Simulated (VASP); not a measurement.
# Cs3GaCl6 (I4/m) in VASP: a series of runs

Runs on Cs3GaCl6. Level: PBEsol. Tasks: single point.

All numbers are computed with VASP 6.6.1; they aren't measurements. Logs are shortened: lines on timing, memory, paths and dates and some standing lists are left out, and cuts for length are marked.

## (1) The cell of the first run

Symmetry: I4/m, No. 87, tetragonal system. The conventional cell has a = 7.823 Å, b = 7.823 Å, c = 11.064 Å, α = 90.00°, β = 90.00°, γ = 90.00°. Cs (site symmetry -4) is surrounded by 12 Cl at 3.79 to 4.08 Å. Cs (site symmetry 4/m) has 6 Cl at 3.17 Å as nearest neighbours. Ga (site symmetry 4/m) has 6 Cl at 2.36 to 2.37 Å as nearest neighbours. Cl (site symmetry 4) is surrounded by 1 Ga at 2.36 Å. Around Cl (site symmetry m) lie 1 Ga at 2.37 Å.

The cell comes from a database or a generator and needn't be the stable form of this composition.

## (2) Single point, PBEsol (mode 1 (-43.7 1/cm) frozen in, largest displacement -0.200 Å)

INCAR reads:

```
PREC = Accurate
ENCUT = 520
EDIFF = 1E-6
ISMEAR = 0
SIGMA = 0.05
LREAL = False
LASPH = True
NELM = 100
ALGO = Fast
ISIF = 2
LWAVE = False
LCHARG = True
GGA = PS
LELF = True
LVHAR = True
NBANDS = 52
```

KPOINTS reads:

```
regular mesh
0
Gamma
  4 4 4
```

POSCAR reads:

```
Cs3GaCl6
1.0
    0.0000000000      5.5319423093      5.5319423093
    5.5319423093      0.0000000000      5.5319423093
    5.5319423093      5.5319423093      0.0000000000
Cs Ga Cl
3 1 6
Direct
    0.7500000000      0.7500000000      0.7500000000
    0.2500000000      0.2500000000      0.2500000000
    0.5000000000      0.5000000000      0.5000000000
    0.0000000000      0.0000000000      0.0000000000
    0.7863160592      0.2136839408      0.2136839408
    0.2317607743      0.1956071073      0.8043928927
    0.2136839408      0.7863160592      0.7863160592
    0.1956071073      0.7682392257      0.2317607743
    0.8043928927      0.2317607743      0.7682392257
    0.7682392257      0.8043928927      0.1956071073
```

Potentials or basis: VASP PAW PBE potentials, release 64 (Cs_sv, Ga_d, Cl).

On the command line:

```console
$ cat potpaw_PBE.64/Cs_sv/POTCAR potpaw_PBE.64/Ga_d/POTCAR potpaw_PBE.64/Cl/POTCAR > POTCAR
$ mpirun -np 1 vasp_std > vasp.out
```

OUTCAR:

```text
PREC = Accurate
   ENCUT = 520
   EDIFF = 1E-6
   ISMEAR = 0
   LREAL = False
   LASPH = True
   NELM = 100
   ISIF = 2
   GGA = PS

 ion  position               nearest neighbor table
   1  0.750  0.750  0.750-
   2  0.250  0.250  0.250-
   3  0.500  0.500  0.500-
   4  0.000  0.000  0.000-   5 2.36   7 2.36   6 2.37   8 2.37   9 2.37  10 2.37
   5  0.786  0.214  0.214-   4 2.36
   6  0.232  0.196  0.804-   4 2.37
   7  0.214  0.786  0.786-   4 2.36
   8  0.196  0.768  0.232-   4 2.37
   9  0.804  0.232  0.768-   4 2.37
  10  0.768  0.804  0.196-   4 2.37

  LATTYP: Found a face centered cubic cell.
 ALAT       =    11.0638846186

  Lattice vectors:

 A1 = (   0.0000000000,   5.5319423093,   5.5319423093)
 A2 = (   5.5319423093,   0.0000000000,   5.5319423093)
 A3 = (   5.5319423093,   5.5319423093,   0.0000000000)

Analysis of symmetry for initial positions (statically):
=====================================================================
 Subroutine PRICEL returns:
 Original cell was already a primitive cell.

 Routine SETGRP: Setting up the symmetry group for a
 face centered cubic supercell.

 Subroutine GETGRP returns: Found  8 space group operations
 (whereof  8 operations were pure point group operations)
 out of a pool of 48 trial point group operations.

The static configuration has the point symmetry C_4h.

Analysis of symmetry for dynamics (positions and initial velocities):
=====================================================================
 Subroutine PRICEL returns:
 Original cell was already a primitive cell.

 Routine SETGRP: Setting up the symmetry group for a
 face centered cubic supercell.

 Subroutine GETGRP returns: Found  8 space group operations
 (whereof  8 operations were pure point group operations)
 out of a pool of 48 trial point group operations.

The dynamic configuration has the point symmetry C_4h.

 Subroutine INISYM returns: Found  8 space group operations
 (whereof  8 operations are pure point group operations),
 and found     1 'primitive' translations

----------------------------------------------------------------------------------------

                                     Primitive cell

  volume of cell :     338.5813

  direct lattice vectors                    reciprocal lattice vectors
     0.000000000  5.531942309  5.531942309    -0.090384167  0.090384167  0.090384167
     5.531942309  0.000000000  5.531942309     0.090384167 -0.090384167  0.090384167
     5.531942309  5.531942309  0.000000000     0.090384167  0.090384167 -0.090384167

  length of vectors
     7.823347840  7.823347840  7.823347840     0.156549970  0.156549970  0.156549970

  position of ions in fractional coordinates (direct lattice)
     0.750000000  0.750000000  0.750000000
     0.250000000  0.250000000  0.250000000
     0.500000000  0.500000000  0.500000000
     0.000000000  0.000000000  0.000000000
     0.786316059  0.213683941  0.213683941
     0.231760774  0.195607107  0.804392893
     0.213683941  0.786316059  0.786316059
     0.195607107  0.768239226  0.231760774
     0.804392893  0.231760774  0.768239226
     0.768239226  0.804392893  0.195607107

  ion indices of the primitive-cell ions
   primitive index   ion index
                 1           1
                 2           2
                 3           3
                 4           4
                 5           5
                 6           6
                 7           7
                 8           8
                 9           9
                10          10

----------------------------------------------------------------------------------------

 KPOINTS: regular mesh

Automatic generation of k-mesh.
 Grid dimensions read from file:
 generate k-points for:    4    4    4

 Generating k-lattice:

  Cartesian coordinates                     Fractional coordinates (reciprocal lattice)
    -0.022596042  0.022596042  0.022596042     0.250000000  0.000000000  0.000000000
     0.022596042 -0.022596042  0.022596042     0.000000000  0.250000000  0.000000000
     0.022596042  0.022596042 -0.022596042     0.000000000  0.000000000  0.250000000

  Length of vectors
     0.039137493  0.039137493  0.039137493

  Shift w.r.t. Gamma in fractional coordinates (k-lattice)
     0.000000000  0.000000000  0.000000000

 Subroutine IBZKPT returns following result:
 ===========================================

 Found     14 irreducible k-points:

 Following reciprocal coordinates:
            Coordinates               Weight
  0.000000  0.000000  0.000000      1.000000
  0.250000  0.000000  0.000000      8.000000
  0.500000  0.000000  0.000000      4.000000
  0.250000  0.250000  0.000000      4.000000
  0.000000  0.250000  0.250000      2.000000
  0.500000  0.250000  0.000000      8.000000
  0.000000  0.500000  0.250000      8.000000
  0.250000  0.250000 -0.250000      8.000000
 -0.250000  0.250000  0.000000      8.000000
  0.000000 -0.250000  0.250000      4.000000
  0.500000  0.500000  0.000000      2.000000
  0.000000  0.500000  0.500000      1.000000
 -0.250000  0.500000  0.250000      4.000000
  0.500000  0.250000 -0.250000      2.000000
   k-points           NKPTS =     14   k-points in BZ     NKDIM =     14   number of bands    NBANDS=     52
   number of dos      NEDOS =    301   number of ions     NIONS =     10
   total plane-waves  NPLWV = 216000
   dimension x,y,z NGX =    60 NGY =   60 NGZ =   60
   dimension x,y,z NGXF=   120 NGYF=  120 NGZF=  120
   ions per type =               3   1   6
   NGX,Y,Z   is equivalent  to a cutoff of  12.75, 12.75, 12.75 a.u.
   NGXF,Y,Z  is equivalent  to a cutoff of  25.50, 25.50, 25.50 a.u.
 SYSTEM =  unknown system
   PREC   = accura    normal or accurate (medium, high low for compatibility)
   ISTART =      0    job   : 0-new  1-cont  2-samecut
   ICHARG =      2    charge: 1-file 2-atom 10-const
   ISPIN  =      1    spin polarized calculation?
   LNONCOLLINEAR =      F non collinear calculations
   LSORBIT =      F    spin-orbit coupling
   LASPH  =      T    aspherical Exc in radial PAW
   ENCUT  =  520.0 eV  38.22 Ry    6.18 a.u.  14.55 14.55 14.55*2*pi/ulx,y,z
   NELM   =    100;   NELMIN=  2; NELMDL= -5     # of ELM steps
   EDIFF  = 0.1E-05   stopping-criterion for ELM
   LREAL  =      F    real-space projection
   EDIFFG = 0.1E-04   stopping-criterion for IOM
   NSW    =      0    number of steps for IOM
   IBRION =     -1    ionic relax: 0-MD 1-quasi-New 2-CG
   NFREE  =      0    steps in history (QN), initial steepest desc. (CG)
   ISIF   =      2    stress and relaxation
   ISYM   =      2    0-nonsym 1-usesym 2-fastsym
   POTIM  = 0.5000    time-step for ionic-motion
   TEBEG  =    0.0;   TEEND  =   0.0 temperature during run
   PSTRESS=    0.0 pullay stress
   NELECT =      82.0000    total number of electrons
   NUPDOWN=      -1.0000    fix difference up-down
   EMIN   =  10.00;   EMAX   =-10.00  energy-range for DOS
   EFERMI =   0.00;   METHOD = LEGACY
   ISMEAR =     0;   SIGMA  =   0.05  broadening in eV -4-tet -1-fermi 0-gaus
   EFERMI_NEDOS =   21; number of points for ismear=-14 and -15
   IALGO  =     68    algorithm
   IMIX   =      4    mixing-type and parameters
     AMIX     =   0.40;   BMIX     =  1.00
     AMIX_MAG =   1.60;   BMIX_MAG =  1.00
  volume/ion in A,a.u.               =      33.86       228.49
  Fermi-wavevector in a.u.,A,eV,Ry     =   1.020450  1.928371 14.167999  1.041319
  Thomas-Fermi vector in A             =   2.154020
   LORBIT       =      0    0 simple, 1 ext, 2 COOP (PROOUT), +10 PAW based schemes
   GGA     = PS    functional components
   LHFCALC =     F    Hartree Fock is set to
   AEXX    =    0.0000 exact exchange contribution
   IVDW    =     0    specifies the selected vdW correction
   LEPSILON=     F    determine dielectric tensor
   LRPA    =     F    only Hartree local field effects (RPA)
 non-spin polarized calculation
 RMM-DIIS sequential band-by-band and
 Gauss-broadening in eV      SIGMA  =   0.05
  energy-cutoff  :      520.00
  volume of cell :      338.58
 maximum number of plane-waves:      9185
 NGX is ok and might be reduce to    60
   NGX = 29   NGY = 29   NGZ = 29

 number of electron      82.0000001 magnetization

 Free energy of the ion-electron system (eV)
  ---------------------------------------------------
  ext. energy  EPLUGINS =         0.00000000
  ---------------------------------------------------
  free energy    TOTEN  =       -34.61265657 eV

  energy without entropy =      -34.61265657  energy(sigma->0) =      -34.61265657

 E-fermi :  -0.3512     XC(G=0):  -8.0079

 val. band max:       -0.6265883160   @ k =   0.0000   0.0000   0.0000
 cond. band min:       3.0925103806   @ k =   0.0000   0.0000   0.0000
 fundamental gap:      3.7190986966
 Fermi energy:        -0.3511734599

 k-point     1 :       0.0000    0.0000    0.0000
  band No.  band energies     occupation
      1     -20.0729      2.00000
      2     -20.0648      2.00000
      3     -19.6118      2.00000
      4     -14.2423      2.00000
      5     -14.2272      2.00000
      6     -14.1660      2.00000
[... 44 lines left out ...]
     51       6.0915      0.00000
     52       6.4242      0.00000

 k-point     2 :       0.2500    0.0000    0.0000
  band No.  band energies     occupation
      1     -20.0713      2.00000
      2     -20.0657      2.00000
      3     -19.6121      2.00000
      4     -14.2464      2.00000
      5     -14.2305      2.00000
      6     -14.1813      2.00000
[... 44 lines left out ...]
     51       6.3818      0.00000
     52       6.9832      0.00000

 k-point     3 :       0.5000    0.0000    0.0000
  band No.  band energies     occupation
      1     -20.0683      2.00000
      2     -20.0680      2.00000
      3     -19.6124      2.00000
      4     -14.2505      2.00000
      5     -14.2337      2.00000
      6     -14.1959      2.00000
[... 44 lines left out ...]
     51       6.6560      0.00000
     52       7.2072      0.00000
[... 496 lines left out ...]
 k-point    13 :      -0.2500    0.5000    0.2500
  band No.  band energies     occupation
      1     -20.0680      2.00000
      2     -20.0678      2.00000
      3     -19.6126      2.00000
      4     -14.2419      2.00000
      5     -14.2303      2.00000
      6     -14.1848      2.00000
[... 44 lines left out ...]
     51       6.9981      0.00000
     52       7.3914      0.00000

 k-point    14 :       0.5000    0.2500   -0.2500
  band No.  band energies     occupation
      1     -20.0679      2.00000
      2     -20.0679      2.00000
      3     -19.6126      2.00000
      4     -14.2508      2.00000
      5     -14.2256      2.00000
      6     -14.1806      2.00000
[... 44 lines left out ...]
     51       7.2438      0.00000
     52       7.5913      0.00000

------------------------ aborting loop because EDIFF is reached ----------------------------------------

  FORCE on cell =-STRESS in cart. coord.  units (eV):
  Direction    XX          YY          ZZ          XY          YZ          ZX
  --------------------------------------------------------------------------------------
  -------------------------------------------------------------------------------------
  Total       -0.0459510     -0.2283578     -0.2283578      0.0000000      0.0000002      0.0000000
  in kB       -0.2174416     -1.0805965     -1.0805965      0.0000000      0.0000008      0.0000000
  external PRESSURE =      -0.7928782 kB  Pullay stress =       0.0000000 kB

 VOLUME and BASIS-vectors are now :
 -----------------------------------------------------------------------------
  energy-cutoff  :      520.00
  volume of cell :      338.58
      direct lattice vectors                 reciprocal lattice vectors
     0.000000000  5.531942309  5.531942309    -0.090384167  0.090384167  0.090384167
     5.531942309  0.000000000  5.531942309     0.090384167 -0.090384167  0.090384167
     5.531942309  5.531942309  0.000000000     0.090384167  0.090384167 -0.090384167

 POSITION                                       TOTAL-FORCE (eV/Angst)
 -----------------------------------------------------------------------------------
      8.29791      8.29791      8.29791        -0.000000     -0.000000      0.000000
      2.76597      2.76597      2.76597        -0.000000     -0.000000      0.000000
      5.53194      5.53194      5.53194        -0.000000     -0.000000     -0.000000
      0.00000      0.00000      0.00000        -0.000000     -0.000000      0.000000
      2.36417      5.53194      5.53194        -0.043392     -0.000000      0.000000
      5.53194      5.73194      2.36417        -0.000000      0.040866     -0.064481
      8.69971      5.53194      5.53194         0.043392     -0.000000      0.000000
      5.53194      2.36417      5.33194        -0.000000     -0.064481     -0.040866
      5.53194      8.69971      5.73194        -0.000000      0.064481      0.040866
      5.53194      5.33194      8.69971        -0.000000     -0.040866      0.064481
 -----------------------------------------------------------------------------------
    total drift:                                0.000000     -0.000000     -0.000000

  FREE ENERGIE OF THE ION-ELECTRON SYSTEM (eV)
  ---------------------------------------------------
  free  energy   TOTEN  =       -34.6126565661 eV

  energy  without entropy=      -34.6126565661  energy(sigma->0) =      -34.61265657
```

Run time: 5.1 min. Hardware: 1 thread of AMD EPYC 9R14 (Zen 4), shared host; peak memory 0.57 GiB.

Results:

* Free energy: -34.6127 eV
* Pressure: -0.1 GPa
* Largest force: 0.076 eV/Å
* Band gap on the k mesh: 3.72 eV, direct

Forces on the atoms (eV/Å):
```
Cs   0.000  0.000  0.000
Cs   0.000  0.000  0.000
Cs   0.000  0.000  0.000
Ga   0.000  0.000  0.000
Cl  -0.043  0.000  0.000
Cl   0.000  0.041 -0.064
Cl   0.043  0.000  0.000
Cl   0.000 -0.064 -0.041
Cl   0.000  0.064  0.041
Cl   0.000 -0.041  0.064
```

Caveat: the PAW data sets were made with another functional, which shifts forces and pressure a little; spin-orbit coupling is left out, which moves the levels of the heavy elements. A k mesh can miss the band edges.

(Continued in part 2 of 2.)
